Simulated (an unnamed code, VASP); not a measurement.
# SnGeTeSe: VASP beside the unnamed code

Wanted: the spread between two codes on one cell, functional and k mesh. The structure shown is the start of the unnamed-code relaxation below; VASP solves that cell, so the two are compared at the walk's first step.

Main program and level: unnamed code; plane waves, with VASP 6.6.1 beside it; revPBE.

## 1. Starting point

The cell holds 4 atoms: 1 Te, 1 Sn, 1 Se and 1 Ge. Its edges and angles: a = 4.829 Å, b = 4.088 Å, c = 29.808 Å, α = 90.0°, β = 90.0°, γ = 90.0°. As first built, before any earlier steps moved the atoms or strained the cell (in the runner's words): the Se of the upper face replaced by Te in a single layer of SnGeSe2. Vacuum lies along c. The height across the vacuum is the one that the program set for its solve, not the one typed.

## 2. The unnamed code: relaxation, revPBE

The unnamed code runs on its default PAW (the set named soft_2) files.

The two programs are compared at the cell with which this relaxation starts, whose forces are those of its first step.

input.yaml reads:

```yaml
crystal:
  lattice:
    - [4.82888196, 0.0, 0.0]
    - [0.0, 4.08818351, 0.0]
    - [0.0, 0.0, 18.90971978]
  atoms:
    - { symbol: Te, position: [0.13241914, 0.0, 0.56940869] }
    - { symbol: Sn, position: [0.0, 0.0, 0.42056509] }
    - { symbol: Se, position: [0.6019789, 0.5, 0.44401883] }
    - { symbol: Ge, position: [0.48898564, 0.5, 0.57943491] }
  periodic: [true, true, false]
kpoints:
  mp_grid: { grid: [5, 6, 1] }
scf:
  occupations: { method: fermi_dirac, width: 0.05 }
hamiltonian:
  xc: revpbe
output:
  forces: true
  stress: true
  write_density: true
  write_potential: true
  elf: true
  volumetric_format: npy
relax:
  f_tol: 0.02
  max_steps: 50
  cell: {}
```

Started as:

```
dft run input.yaml --threads 1 --pin off --max-ram 4096MiB --backend cpu --events-out ev --progress --plain --runs-dir out
```

Numbers of over 12 decimals in the logs are rounded to 6 here.

The log of the run:

```text
Warning: crystal.periodic: the lattice vector that does not repeat stood 0.000° off the slab's normal, 18.910 Å along it as the deck builds it. The run solves the slab on a vector along the normal, 29.808 Å long, with every atom where it was (on the deck's vector they left 15.91 Å outside them, and the widest stretch free of ions among them is 2.37 Å). A fractional position that the run reports is one of the run's ce [...]
crystal.periodic: the lattice vector that does not repeat stood 0.000° off the slab's normal, 18.910 Å along it as the deck builds it. The run solves the slab on a vector along the normal, 29.808 Å long, with every atom where it was (on the deck's vector they left 15.91 Å outside them, and the widest stretch free of ions among them is 2.37 Å). A fractional position that the run reports is one of the run's cell, which [...]
Engine: dft, aarch64-unknown-linux-gnu
Pseudopotentials: kind: paw
Pseudopotential: Te, paw, valence charge 16, recommended cutoff 420 eV (normal), Te.paw
Pseudopotential: Sn, paw, valence charge 14, recommended cutoff 420 eV (normal), Sn.paw
Pseudopotential: Se, paw, valence charge 16, recommended cutoff 420 eV (normal), Se.paw
Pseudopotential: Ge, paw, valence charge 14, recommended cutoff 420 eV (normal), Ge.paw
Functional definition: revPBE
  parameter kappa = 1.245
  parameter beta = 0.066725
  exchange = pbe_x(kappa = kappa, mu = beta*pi^2/3)
  correlation = pbe_c(beta = beta)
Crystal: 4 atoms, lattice volume = 588.458 Å³
Basis set: ecut = 420 eV, 11475 PW (Γ), exchange–correlation on 72×60×400 points (8 copies of the dense FFT grid, shifted against one another)
Bands: 36, of which v1, the nominal top of the filled ones, is band 30 counted from 1 (29 counted from 0)
Symmetry: 2 space group operations
Space group: Pm (ITA 6), of the structure as read, at distance tolerance 8.4e-5 Å
k-points: 12 of 30 (time reversal used)
Non-local potential: Te, projectors of the file, l = 0: 2, l = 1: 2, l = 2: 2, l = 3: 2
Non-local potential: Sn, projectors of the file, l = 0: 2, l = 1: 2, l = 2: 2, l = 3: 2
Non-local potential: Se, projectors of the file, l = 0: 2, l = 1: 2, l = 2: 3, l = 3: 1
Non-local potential: Ge, projectors of the file, l = 0: 2, l = 1: 2, l = 2: 3, l = 3: 1
PAW form: soft (Blöchl's): semilocal exchange-correlation on the pseudo side does not see the compensation charge
PAW frozen core: Te, regenerated for the run's functional, and the local potential with it (the file was generated under x = pbe(κ = 0.804, μ = 0.219515), c = pbe(β = 0.066725))
PAW frozen core: Sn, regenerated for the run's functional, and the local potential with it (the file was generated under x = pbe(κ = 0.804, μ = 0.219515), c = pbe(β = 0.066725))
[...]
Basis set: ecut = 420 eV, 11407 PW (Γ), exchange–correlation on 64×60×400 points (8 copies of the dense FFT grid, shifted against one another)
Initial wavefunctions: pseudopotential atomic-orbital guess (no wavefunctions were taken with the density)
iter 1 solved again at ethr=9.80e-7 eV; its pass at ethr=3.10e-3 eV (dr2=5.88e-4 eV) is discarded
SCF iter   1: F=—  HF=-22789.999580 eV  |F-HF|=—  |Δ(HF+E_count)|=         —  Δρ=2.83e-4  dr2=2.47e-5  ethr=9.80e-7  ⟨swp⟩=5.8  Hψ=3878  notcnv=0
preconditioner: auto → Resta (q_TF=auto, 1.868 Å⁻¹)  ε∞=1.7  [insulator: Δε(μ)=1.049 eV  Ē_g=8.017 eV  σ=0.050 eV  W_gap=1.00  n_scr=60 (ndim 8)  ℏωp=6.9 eV  f_vac=0.765  D(μ)=0.00/eV (n_scr^D=0)  ε∞_Penn≈1.7  vacuum switching on, ρ_ref=4.7e-3 e/Å³]
SCF iter   2: F=—  HF=-22790.015339 eV  |F-HF|=—  |Δ(HF+E_count)|=   1.58e-2  Δρ=1.42e-4  dr2=5.52e-6  ethr=4.11e-8  ⟨swp⟩=3.7  Hψ=800  notcnv=0
SCF iter   3: F=—  HF=-22790.020957 eV  |F-HF|=—  |Δ(HF+E_count)|=   5.62e-3  Δρ=6.89e-5  dr2=2.54e-6  ethr=9.20e-9  ⟨swp⟩=3.8  Hψ=729  notcnv=0
SCF iter   4: F=—  HF=-22790.023035 eV  |F-HF|=—  |Δ(HF+E_count)|=   2.08e-3  Δρ=2.53e-5  dr2=8.88e-6  ethr=4.24e-9  ⟨swp⟩=3.1  Hψ=639  notcnv=0  recentre
SCF iter   5: F=—  HF=-22790.023249 eV  |F-HF|=—  |Δ(HF+E_count)|=   2.14e-4  Δρ=1.52e-5  dr2=1.79e-6  ethr=4.24e-9  ⟨swp⟩=2.6  Hψ=531  notcnv=0
SCF iter   6: F=—  HF=-22790.023426 eV  |F-HF|=—  |Δ(HF+E_count)|=   1.77e-4  Δρ=1.80e-6  dr2=1.42e-8  ethr=2.98e-9  ⟨swp⟩=2.7  Hψ=562  notcnv=0
SCF iter   7: F=—  HF=-22790.023428 eV  |F-HF|=—  |Δ(HF+E_count)|=   2.54e-6  Δρ=5.44e-7  dr2=2.81e-9  ethr=2.37e-11  ⟨swp⟩=3.4  Hψ=864  notcnv=0
SCF iter   8: F=—  HF=-22790.023429 eV  |F-HF|=—  |Δ(HF+E_count)|=   1.76e-7  Δρ=1.72e-7  dr2=1.74e-10  ethr=4.68e-12  ⟨swp⟩=2.6  Hψ=634  notcnv=0
SCF iter   9: F=—  HF=-22790.023429 eV  |F-HF|=—  |Δ(HF+E_count)|=   4.17e-8  Δρ=6.26e-8  dr2=3.70e-11  ethr=1.00e-12  ⟨swp⟩=3.2  Hψ=824  notcnv=0
SCF iter  10: F=-22790.023429 eV  HF=-22790.023429 eV  |F-HF|=3.97e-9  |Δ(HF+E_count)|=   5.32e-9  Δρ=2.78e-8  dr2=5.72e-12  ethr=1.00e-12  ⟨swp⟩=12.2  Hψ=2574  notcnv=0
SCF 11 converged in 10 iterations: F = -22790.023429 eV  dr2 = 5.72e-12
relax step  11: F+E_penalty+E_count = -22790.02342861 eV  Δ(F+E_penalty+E_count) = +3.766e-5 eV  max|allowed force component| = 6.509e-3 eV/Å  Δτ_max = 0.0000 Å  P = -0.004 N/m  Ω = 582.309 Å³  fix = [c, alpha, beta]  reactions: c +0.000 N/m; beta -0.000 N/m/rad  stress off target by 9.53e-3 N/m on what of the cell is left free  SCF on the basis re-selected at this cell (its energy is not comparable with the rows above)  (10 SCF iters)
basis re-selected at this cell: Δ(F+E_penalty+E_count) = +3.766e-5 eV, ΔP = -0.000 N/m vs the last step (what re-selecting the basis moved, of the pressure what is left beyond the Pulay correction that the steps carried, after the strain that the cell walked since its last selection, with what the two solves' SCF thresholds leave and, on support functions, any second-order correction that the steps lacked; it is no measure of the basis error at this ecutwfc). The dense FFT grid was sized anew with the basis: this SCF ran on 32×30×200 points, the steps before it on 36×30×200, so part of this shift can come from that change (see relax.cell in the input reference). [rest of the remark cut]
WARN: The output density's exchange-correlation potential varies sharply where the density is thin. Do not read a vacuum level from v_tot or v_xc, or from such a field of the output density. On a cell that repeats whose density bears no net charge and no dipole along the vacuum's axis use v_es (v_loc + v_h of the components); under efield.dipole_correction with no amplitude use v_es + v_field, which holds any externa [...]
SCF converged after 10 iterations
Free energy (F): -22790.023429 eV
Harris-Foulkes:  -22790.023429 eV  (|F-HF|=3.97e-9)
Internal energy: -22790.023424 eV  (E = F + TS)
E sigma→0 (E₀):  -22790.023426 eV
Entropy (-TS):   -0.000005 eV (-0.001 meV/atom)
Fermi energy:    -3.840552 eV
--- Per-component energies (eV) ---
  E_band       = -1659.808687
  E_kinetic    = 590.201970
  E_local      = -103702.547995  (includes V_loc(G=0)·N_el)
  E_nonlocal   = -527.664516
  E_hartree    = 51575.796971
  E_xc         = -686.049460
  E_vxc        = -359.455374  (∫ρ·V_xc dr)
  E_paw        = -12741.478198  (= ΣΔE_a)
  E_vpaw       = -811.936132  (= ΣTr[D̂ρ^β])
  E_aug_tail   = -0.000430  (compensation charges beyond the density's cutoff)
  E_ewald      = 42702.055016
  E_core_change = -0.336781  (= ΣΔE_core)
  E_smearing   = -0.000005  (= −TS)
  E_closure    = 0.000000  (closes the sum)
  Σ components = -22790.023429   (vs F -22790.023429, Δ=0.00e0)
--- Forces (eV/Å), atoms counted from 1 ---
  atom   1  Te     0.00410117    -0.00000000     0.00013839
  atom   2  Sn     0.00227509     0.00000000     0.00164713
  atom   3  Se    -0.00493324    -0.00000000    -0.00650876
  atom   4  Ge    -0.00144291     0.00000000     0.00472356
  max |Σ_I F_I| component: 3.17e-7 eV/Å
--- 2D stress c σ (N/m, compression-positive) ---
        0.000996      -0.000000       0.000000
       -0.000000      -0.009535      -0.000000
        0.000000      -0.000000       0.000000
  P = ½ c Tr σ = -0.0043 N/m
--- Band table (eV; the first three rows and the last of 12) ---
  k-point 0: bands = [... 26 lower, -7.2801, -5.9215, -5.9202, -5.0891, -2.8322, -1.6427, -1.1509, -0.6435, ... 2 higher]
  k-point 1: bands = [... 26 lower, -7.0043, -6.0015, -5.4606, -5.1776, -2.7693, -1.7443, -1.4092, -1.1561, ... 2 higher]
  k-point 2: bands = [... 26 lower, -6.5160, -5.8318, -5.4200, -4.8942, -3.0035, -2.6061, -2.3456, -1.8969, ... 2 higher]
  k-point 11: bands = [... 26 lower, -7.5400, -7.3333, -6.2633, -5.7291, -1.5705, -1.4495, -0.2112, -0.0505, ... 2 higher]
  the weakly bound empty levels are not read free of the cell's end (no_gap_told)
--- Relaxed structure (10 steps of the walk, 10 accepted, 1 SCFs on fresh bases) ---
  F+E_penalty+E_count = -22790.02342861 eV   max|allowed force component| = 6.509e-3 eV/Å   (the final SCF, on the basis selected at the relaxed cell)
  cell:  # Å, volume = 582.3089 Å³
    - [4.559125, 0.0, 0]
    - [0.0, 4.284832, 0.0]
    - [0, 0.0, 29.808368]
  atoms:
    - { symbol: Te, position: [0.107920, 0.0, 0.369802] }
    - { symbol: Sn, position: [0.00316396, 0.0, 0.272407] }
    - { symbol: Se, position: [0.585558, 0.5, 0.274949] }
    - { symbol: Ge, position: [0.526742, 0.5, 0.360114] }
```

Run time: 4.9 min. Hardware: 1 thread of Arm Neoverse V1, shared host; peak memory 0.77 GiB.

In the SCF lines HF is the Harris–Foulkes energy and dr2 the Hartree energy of the density residual, in eV; the loop may stop once dr2 is under the threshold and the program's other checks hold. Hψ counts applications of the Hamiltonian.

## 3. VASP: single point, revPBE, start cell

The same cell, functional, mesh and smearing now go to VASP, with its own data sets.

Lines of VASP's logs that name or quote its potential files are left out.

INCAR reads:

```
SYSTEM = SnGeTeSe
PREC = Accurate
ENCUT = 410
EDIFF = 1E-06
NELM = 120
ISMEAR = -1
SIGMA = 0.05
LREAL = .FALSE.
ALGO = Normal
GGA = RE
NBANDS = 26
LORBIT = 11
LWAVE = .FALSE.
LCHARG = .FALSE.
ISIF = 2
LDIPOL = .TRUE.
IDIPOL = 3
DIPOL = 0.5 0.5 0.319
LVHAR = .TRUE.
LASPH = .TRUE.
GGA_COMPAT = .FALSE.
EFERMI = MIDGAP
NELMDL = -8
```

POSCAR reads:

```
SnGeTeSe
1.0
    4.8288820000      0.0000000000      0.0000000000
    0.0000000000      4.0881840000      0.0000000000
    0.0000000000      0.0000000000     29.8083680000
Te Sn Se Ge
1 1 1 1
Direct
    0.1324190568      0.0000000000      0.3612193395
    0.0000000000      0.0000000000      0.2667964915
    0.6019788846      0.5000000000      0.2816749981
    0.4889856493      0.5000000000      0.3675797347
```

KPOINTS reads:

```
Automatic mesh
0
Gamma
5 6 1
0 0 0
```

The projector-augmented-wave data sets are Te, Sn_d, Se and Ge_d (PBE family, release 64).

Started as:

```
mpirun -np 1 vasp_std
```

The log of the run:

```text
[banner, memory and clock lines left out]
running    1 mpi-ranks, on    1 nodes
 distrk:  each k-point on    1 cores,    1 groups
 distr:  one band on    1 cores,    1 groups

 POSCAR found type information on POSCAR TeSnSeGe
 POSCAR found :  4 types and       4 ions
|                                                                             |
|               ----> ADVICE to this user running VASP <----                  |
|                                                                             |
|     You enforced a specific xc type in the INCAR file but a different       |
|     [... a line on the potential file left out ...]
|     I HOPE YOU KNOW WHAT YOU ARE DOING!                                     |
|                                                                             |

 LDA part: xc-table for (Slater+PW92), standard interpolation
 POSCAR, INCAR and KPOINTS ok, starting setup
 FFT: planning ... GRIDC
 FFT: planning ... GRID_SOFT
 FFT: planning ... GRID
 WAVECAR not read
 entering main loop
       N       E                     dE             d eps       ncg     rms          rms(c)
DAV:   1     0.230697546954E+03    0.23070E+03   -0.15684E+04   816   0.108E+03
DAV:   2     0.159081997011E+02   -0.21479E+03   -0.20963E+03   748   0.236E+02
DAV:   3    -0.138951683146E+02   -0.29803E+02   -0.29099E+02   918   0.103E+02
DAV:   4    -0.148686749967E+02   -0.97351E+00   -0.97072E+00   780   0.225E+01
DAV:   5    -0.148987383062E+02   -0.30063E-01   -0.30045E-01   960   0.370E+00
DAV:   6    -0.148990577037E+02   -0.31940E-03   -0.31939E-03   896   0.343E-01
DAV:   7    -0.148990708583E+02   -0.13155E-04   -0.13154E-04   976   0.641E-02
DAV:   8    -0.148990715078E+02   -0.64950E-06   -0.64968E-06   824   0.126E-02    0.612E+00
DAV:   9    -0.146272592018E+02    0.27181E+00   -0.69811E-01   800   0.396E+00    0.391E+00
DAV:  10    -0.146202447425E+02    0.70145E-02   -0.32517E-01   818   0.248E+00    0.842E-01
DAV:  11    -0.146099101986E+02    0.10335E-01   -0.60257E-02   734   0.129E+00    0.290E-01
DAV:  12    -0.146090598136E+02    0.85038E-03   -0.59620E-03   748   0.415E-01    0.138E-01
DAV:  13    -0.146074179541E+02    0.16419E-02   -0.14570E-03   770   0.161E-01    0.700E-02
DAV:  14    -0.146061201826E+02    0.12978E-02   -0.85982E-04   756   0.112E-01    0.286E-02
[...]
DAV:  19    -0.146053160484E+02   -0.13367E-03   -0.59100E-06   652   0.701E-03    0.139E-03
DAV:  20    -0.146053690111E+02   -0.52963E-04   -0.18137E-06   634   0.377E-03    0.118E-03
DAV:  21    -0.146054177175E+02   -0.48706E-04   -0.20755E-06   600   0.354E-03    0.550E-04
DAV:  22    -0.146054336654E+02   -0.15948E-04   -0.50515E-07   552   0.195E-03    0.382E-04
DAV:  23    -0.146054469769E+02   -0.13312E-04   -0.47477E-07   516   0.162E-03    0.270E-04
DAV:  24    -0.146054540353E+02   -0.70584E-05   -0.26489E-07   552   0.120E-03    0.152E-04
DAV:  25    -0.146054572648E+02   -0.32295E-05   -0.78674E-08   550   0.755E-04    0.733E-05
DAV:  26    -0.146054580230E+02   -0.75819E-06   -0.98227E-09   508   0.416E-04
   1 F= -.14605458E+02 E0= -.14605455E+02  d E =-.672096E-05
```

Parts of OUTCAR (step 3):

```text
ion  position               nearest neighbor table
   1  0.132  0.000  0.361-   4 2.68   4 2.68   2 2.89
   2  0.000  0.000  0.267-   3 2.84   3 2.84   1 2.89
   3  0.602  0.500  0.282-   4 2.62   2 2.84   2 2.84
   4  0.489  0.500  0.368-   3 2.62   1 2.68   1 2.68

  LATTYP: Found a simple orthorhombic cell.
 ALAT       =     4.0881840000
 B/A-ratio  =     1.1811802013
 C/A-ratio  =     7.2913469648

 Subroutine GETGRP returns: Found  2 space group operations
 (whereof  2 operations were pure point group operations)

The static configuration has the point symmetry C_1h.

 Found     12 irreducible k-points:

   k-points           NKPTS =     12   k-points in BZ     NKDIM =     12   number of bands    NBANDS=     26

   dimension x,y,z NGX =    32 NGY =   28 NGZ =  200
   dimension x,y,z NGXF=    64 NGYF=   56 NGZF=  400

   ENCUT  =  410.0 eV  30.13 Ry    5.49 a.u.   7.97  6.75 49.21*2*pi/ulx,y,z

   NELECT =      40.0000    total number of electrons

 k-points in reciprocal lattice and weights: Automatic mesh
   0.00000000  0.00000000  0.00000000       0.033
   0.20000000  0.00000000  0.00000000       0.067
   0.40000000  0.00000000  0.00000000       0.067
   0.00000000  0.16666667  0.00000000       0.067
   0.20000000  0.16666667  0.00000000       0.133
   0.40000000  0.16666667  0.00000000       0.133
   0.00000000  0.33333333  0.00000000       0.067
   0.20000000  0.33333333  0.00000000       0.133
   0.40000000  0.33333333  0.00000000       0.133
   0.00000000  0.50000000  0.00000000       0.033
   0.20000000  0.50000000  0.00000000       0.067
   0.40000000  0.50000000  0.00000000       0.067

 dipolmoment           0.000000      0.000000      0.028841 electrons x Angstroem

 average (electrostatic) potential at core
       1 -96.7791       2-109.5912       3 -60.6408       4 -81.7323

 E-fermi :  -2.0917

 k-point     1 :       0.0000    0.0000    0.0000
  band No.  band energies     occupation
    ...
     16      -5.5996      2.00000
     17      -5.1761      2.00000
     18      -3.9287      2.00000
     19      -3.8933      2.00000
     20      -2.6626      1.99998
     21      -1.4092      0.00000
     22      -0.4332      0.00000
     23       0.5629      0.00000
     24       1.1071      0.00000
     25       1.1999      0.00000
    ...

 k-point     2 :       0.2000    0.0000    0.0000
  band No.  band energies     occupation
    ...
     16      -5.0458      2.00000
     17      -5.0089      2.00000
     18      -3.8797      2.00000
     19      -3.3520      2.00000
     20      -3.1399      2.00000
     21      -1.0435      0.00000
     22      -0.5466      0.00000
     23       0.1383      0.00000
     24       0.6315      0.00000
     25       1.3500      0.00000
    ...

 k-point     3 :       0.4000    0.0000    0.0000
  band No.  band energies     occupation
    ...
     16      -4.6153      2.00000
     17      -4.4432      2.00000
     18      -3.9804      2.00000
     19      -3.5796      2.00000
     20      -2.5976      1.99992
     21      -1.2959      0.00000
     22      -0.4887      0.00000
     23      -0.0393      0.00000
     24       0.2085      0.00000
     25       0.8461      0.00000
    ...

  Total        1.6768787      2.1753537      0.4375412      0.0000000      0.0000000      0.7470073
  in kB        4.5655911      5.9227750      1.1912812      0.0000000      0.0000000      2.0338560
  external PRESSURE =       3.8932158 kB  Pullay stress =       0.0000000 kB

  energy-cutoff  :      410.00
  volume of cell :      588.46
      direct lattice vectors                 reciprocal lattice vectors
     4.828882000  0.000000000  0.000000000     0.207087272  0.000000000  0.000000000
     0.000000000  4.088184000  0.000000000     0.000000000  0.244607386  0.000000000
     0.000000000  0.000000000 29.808368000     0.000000000  0.000000000  0.033547627

 POSITION                                       TOTAL-FORCE (eV/Angst)
 -----------------------------------------------------------------------------------
      0.63944      0.00000     10.76736        -0.981949      0.000000      0.355810
      0.00000      0.00000      7.95277        -0.353702      0.000000     -0.189822
      2.90689      2.04409      8.39627         0.196556      0.000000     -0.004808
      2.36125      2.04409     10.95695         1.139095      0.000000     -0.161181
 -----------------------------------------------------------------------------------
    total drift:                               -0.000829      0.000000     -0.000785

  FREE ENERGIE OF THE ION-ELECTRON SYSTEM (eV)
  ---------------------------------------------------
  free  energy   TOTEN  =       -14.6054580230 eV

  energy  without entropy=      -14.6054513020  energy(sigma->0) =      -14.60545466

 vacuum level on the upper side and lower side of the slab         1.949         1.684

 total charge
# of ion       s       p       d       tot
------------------------------------------
    1        1.377   2.014   0.032   3.423
    2        1.354   0.758   9.974  12.086
    3        1.467   2.311   0.022   3.800
    4        1.309   0.863  10.011  12.183
--------------------------------------------------
tot          5.507   5.946  20.038  31.491

[... 3 further parts left out ...]
```

## 4. Differences

Known differences besides the potentials themselves: the unnamed code cuts the interaction across the vacuum, VASP repeats the sheet with a dipole correction (LDIPOL); the data sets hold 60 valence electrons in the unnamed code (on its default PAW (the set named soft_2) files) and 40 in VASP; the cutoff is 420 eV in the unnamed code and 410 eV in VASP; the unnamed code makes its cores anew for this functional, VASP keeps those of its PBE data sets. Total energies have different zeros and are not compared.

Forces (eV/Å; atoms numbered as in POSCAR):

```tsv
atom	unnamed code x, y, z	VASP x, y, z
Te1	-0.968, 0.000, 0.348	-0.982, 0.000, 0.356
Sn2	-0.362, 0.000, -0.174	-0.354, 0.000, -0.190
Se3	0.204, 0.000, -0.001	0.197, 0.000, -0.005
Ge4	1.126, 0.000, -0.173	1.139, 0.000, -0.161
```

The forces differ by 8.8 meV/Å r.m.s., which is 1.9 % of the r.m.s. force of 0.467 eV/Å (both taken over all components). Where the cell holds vacuum, a pressure given here is an average over it and none of the material.

## 5. Outcome

```json
{
 "r.m.s. force difference (single point, revPBE, start cell)": "1.9 % of the r.m.s. force"
}
```

In words: The r.m.s. force difference is 1.9 % of the r.m.s. force (single point, revPBE, start cell), within the 3 % picked in this series as the mark of a large difference. The data sets hold unlike numbers of valence electrons (60 in the unnamed code and 40 in VASP), so part of the differences may come from the potentials. How closely two codes agree says nothing of how well the functional describes the real material.

[Lines on the potential files, build, host, timing and source positions are cut from VASP's logs without a mark.]

[Logs are printed without paths, hosts, clocks, repeated set-up lines and the standing remarks that a program may print on its own settings, such as how far it seeks lower states.]

[Hosts, paths, dates, database ids (printed as entryN), source tags and the programs' standing remarks are cut or masked in the printed files.]

[VASP runs that did not converge can be left out without a line of their own.]
